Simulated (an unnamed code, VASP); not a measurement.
# GeSe: VASP beside the unnamed code, part 2 of 2

Wanted: the spread between two codes on one cell, functional and k mesh. The structure shown is the end of the unnamed-code relaxation below.

VASP 6.6.1 and the unnamed code.

So far. Step 3 (VASP: single point, PBE with D3(BJ), pair 1): The run ends at a pressure of -0.25 GPa, with forces up to 0.020 eV/Å.

## (5) the unnamed code: relaxation, PBE with D3(BJ)

Level of this step: the unnamed code beside VASP: Kohn-Sham DFT, plane waves, PBE with D3(BJ) (unnamed code).

This run makes the geometry at which the two programs are then compared. The cell compared in this pair holds 187.23 Å³, against 189.73 Å³ for the pair before.

The structure compared here is the end of the unnamed-code relaxation.

input.yaml reads:

```yaml
crystal:
  lattice:
    - [11.0546657975, 0.0, 0.0]
    - [0.0, 3.90882999, 0.0]
    - [0.0, 0.0, 4.28825554]
  atoms:
    - { symbol: Se, position: [0.8547563, 0.25, 0.4979752] }
    - { symbol: Se, position: [0.1452437, 0.75, 0.5020248] }
    - { symbol: Se, position: [0.6452437, 0.75, 0.9979752] }
    - { symbol: Se, position: [0.3547563, 0.25, 0.0020248] }
    - { symbol: Ge, position: [0.1236143, 0.25, 0.1132236] }
    - { symbol: Ge, position: [0.8763857, 0.75, 0.8867764] }
    - { symbol: Ge, position: [0.3763857, 0.75, 0.6132236] }
    - { symbol: Ge, position: [0.6236143, 0.25, 0.3867764] }
kpoints:
  mp_grid: { grid: [3, 7, 6] }
scf:
  occupations: { method: fermi_dirac, width: 0.02 }
hamiltonian:
  xc: pbe
  pseudopotentials: { kind: paw, paw: { folder: soft_1 } }
  dispersion: d3bj
basis:
  ecutwfc: 600
output:
  forces: true
  stress: true
relax:
  f_tol: 0.005
  max_steps: 70
  cell: { stress_tol: 0.02, p_target: 0, fix: [c, alpha, beta, gamma] }
```

Started as:

```bash
dft run input.yaml --threads 4 --pin off --max-ram 10240MiB --backend cpu --events-out ev --progress --plain --runs-dir out
```

Numbers of over 12 decimals in the logs are rounded to 6 here.

The program printed:

```text
[...]
Crystal: 8 atoms, lattice volume = 185.299 Å³
Basis set: ecut = 600 eV, 6167 PW (Γ), exchange–correlation on 180×64×72 points (8 copies of the dense FFT grid, shifted against one another)
Bands: 72, of which v1, the nominal top of the filled ones, is band 60 counted from 1 (59 counted from 0)
Symmetry: 8 space group operations
[...]
k-points: 32 of 126
[...]
- [0.0, 0.0, 4.28825554]
  atoms:
    - { symbol: Se, position: [0.856070, 0.25, 0.495993] }
    - { symbol: Se, position: [0.143930, 0.75, 0.504007] }
    - { symbol: Se, position: [0.643930, 0.75, 0.995993] }
    - { symbol: Se, position: [0.356070, 0.25, 0.00400653] }
    - { symbol: Ge, position: [0.126192, 0.25, 0.105204] }
    - { symbol: Ge, position: [0.873808, 0.75, 0.894796] }
    - { symbol: Ge, position: [0.373808, 0.75, 0.605204] }
    - { symbol: Ge, position: [0.626192, 0.25, 0.394796] }
[key lines of the parts left out:]
SCF converged after 5 iterations
Free energy (F): -39060.963583 eV
Fermi energy:    8.479458 eV
P = ⅓ Tr σ = 0.3213 GPa (3.213 kbar)
```

Together with a second run for the bands (not shown), it took 1.9 min on 4 threads of Arm Neoverse V1, shared host.

## (6) VASP: single point, PBE with D3(BJ), pair 2

The same cell, functional, mesh and smearing now go to VASP, with its own data sets.

INCAR reads:

```
SYSTEM = GeSe
PREC = Accurate
ENCUT = 500
EDIFF = 1E-06
NELM = 120
ISMEAR = -1
SIGMA = 0.02
LREAL = .FALSE.
ALGO = Normal
GGA = PE
IVDW = 12
NBANDS = 49
LORBIT = 11
LWAVE = .FALSE.
LCHARG = .FALSE.
ISIF = 2
LASPH = .TRUE.
GGA_COMPAT = .FALSE.
EFERMI = MIDGAP
KPAR = 2
```

POSCAR reads:

```
GeSe
1.0
   11.0510814410      0.0000000000      0.0000000000
    0.0000000000      3.9508148260      0.0000000000
    0.0000000000      0.0000000000      4.2882555400
Se Ge
4 4
Direct
    0.8560701933      0.2500000000      0.4959934660
    0.1439298067      0.7500000000      0.5040065340
    0.6439298067      0.7500000000      0.9959934660
    0.3560701933      0.2500000000      0.0040065340
    0.1261918041      0.2500000000      0.1052044974
    0.8738081959      0.7500000000      0.8947955026
    0.3738081959      0.7500000000      0.6052044974
    0.6261918041      0.2500000000      0.3947955026
```

KPOINTS reads:

```
Automatic mesh
0
Gamma
3 7 6
0 0 0
```

The projector-augmented-wave data sets are Se and Ge_d (PBE family, release 64).

Started as:

```bash
mpirun -np 2 vasp_std
```

The program printed:

```text
[... set-up lines as in an earlier step ...]
 entering main loop
       N       E                     dE             d eps       ncg     rms          rms(c)
DAV:   1     0.893813184813E+03    0.89381E+03   -0.35713E+04  4006   0.338E+03
DAV:   2     0.141813831583E+03   -0.75200E+03   -0.72124E+03  3144   0.936E+02
DAV:   3    -0.207103827610E+02   -0.16252E+03   -0.15468E+03  3651   0.223E+02
DAV:   4    -0.338138985964E+02   -0.13104E+02   -0.12902E+02  3744   0.698E+01
[...]
DAV:  11    -0.338377289871E+02   -0.31305E-04   -0.64967E-05  4040   0.526E-02    0.128E-02
DAV:  12    -0.338377234997E+02    0.54874E-05   -0.13853E-05  3204   0.183E-02    0.326E-03
DAV:  13    -0.338377239334E+02   -0.43369E-06   -0.26578E-06  2804   0.951E-03
   1 F= -.36700428E+02 E0= -.36700428E+02  d E =-.266598E-08
```

OUTCAR, selected parts (step 6):

```text
 Edisp (eV)   -2.86270

  Total       0.03840     0.01726     1.12721     0.00000    -0.00000     0.00000
  in kB       0.32864     0.14768     9.64591     0.00000    -0.00000     0.00000
  external pressure =        3.37 kB  Pullay stress =        0.00 kB

 POSITION                                       TOTAL-FORCE (eV/Angst)
 -----------------------------------------------------------------------------------
      9.46050      0.98770      2.12695         0.009838      0.000000     -0.010607
      1.59058      2.96311      2.16131        -0.009838      0.000000      0.010607
      7.11612      2.96311      4.27107        -0.009838      0.000000     -0.010607
      3.93496      0.98770      0.01718         0.009838      0.000000      0.010607
      1.39456      0.98770      0.45114        -0.014087     -0.000000     -0.011395
      9.65653      2.96311      3.83711         0.014087     -0.000000      0.011395
      4.13098      2.96311      2.59527         0.014087     -0.000000     -0.011395
      6.92010      0.98770      1.69298        -0.014087      0.000000      0.011395
 -----------------------------------------------------------------------------------
    total drift:                                0.000000      0.000000      0.000000

  FREE ENERGIE OF THE ION-ELECTRON SYSTEM (eV)
  ---------------------------------------------------
  free  energy   TOTEN  =       -36.7004281422 eV

  energy  without entropy=      -36.7004281395  energy(sigma->0) =      -36.70042814

[... 1 part as in an earlier step ...]

[... 2 further parts left out ...]
[key lines of the parts left out:]
E-fermi :   4.5156
```

The run ends at a pressure of 0.34 GPa, with forces up to 0.018 eV/Å.

## (7) Side by side

What differs besides the data sets and the points named for the pairs above, as far as they apply: the data sets hold 120 valence electrons in the unnamed code (on its PAW soft_1 files) and 80 in VASP. Total energies have different zeros and are not compared.

Both answers:

```csv
quantity,unnamed code,VASP,difference
pressure (GPa),0.32,0.34,-0.02
gap on the k mesh (eV),0.640,0.634,+0.006
```

The largest component of a force difference here is 14 meV/Å. A gap on the mesh is an upper bound, since the band edges may lie between its points.

## (8) Outcome

| Quantity | Value |
| --- | --- |
| difference in gap on the k mesh (single point, PBE with D3(BJ), pair 1) | 0.0084 eV |
| r.m.s. force difference (single point, PBE with D3(BJ), pair 1) | 9.9 meV/Å |
| difference in gap on the k mesh (single point, PBE with D3(BJ), pair 2) | 0.0058 eV |
| r.m.s. force difference (single point, PBE with D3(BJ), pair 2) | 9.5 meV/Å |

**Reading.** The r.m.s. force difference is 9.9 meV/Å (single point, PBE with D3(BJ), pair 1), within the 12 meV/Å picked in this series as the mark of a large difference. The data sets hold unlike numbers of valence electrons (120 in the unnamed code and 80 in VASP), so part of the differences may come from the potentials. Such differences can come from data sets, numerical settings and the points named under the comparisons, not from the functional's error against experiment.

[Lines on the potential files, build, host, timing and source positions are cut from VASP's logs without a mark.]

[Logs are printed without paths, hosts, clocks, repeated set-up lines and the standing remarks that a program may print on its own settings, such as how far it seeks lower states.]

[Hosts, paths, dates, database ids (printed as entryN), source tags and the programs' standing remarks are cut or masked in the printed files.]

[VASP runs that did not converge can be left out without a line of their own.]
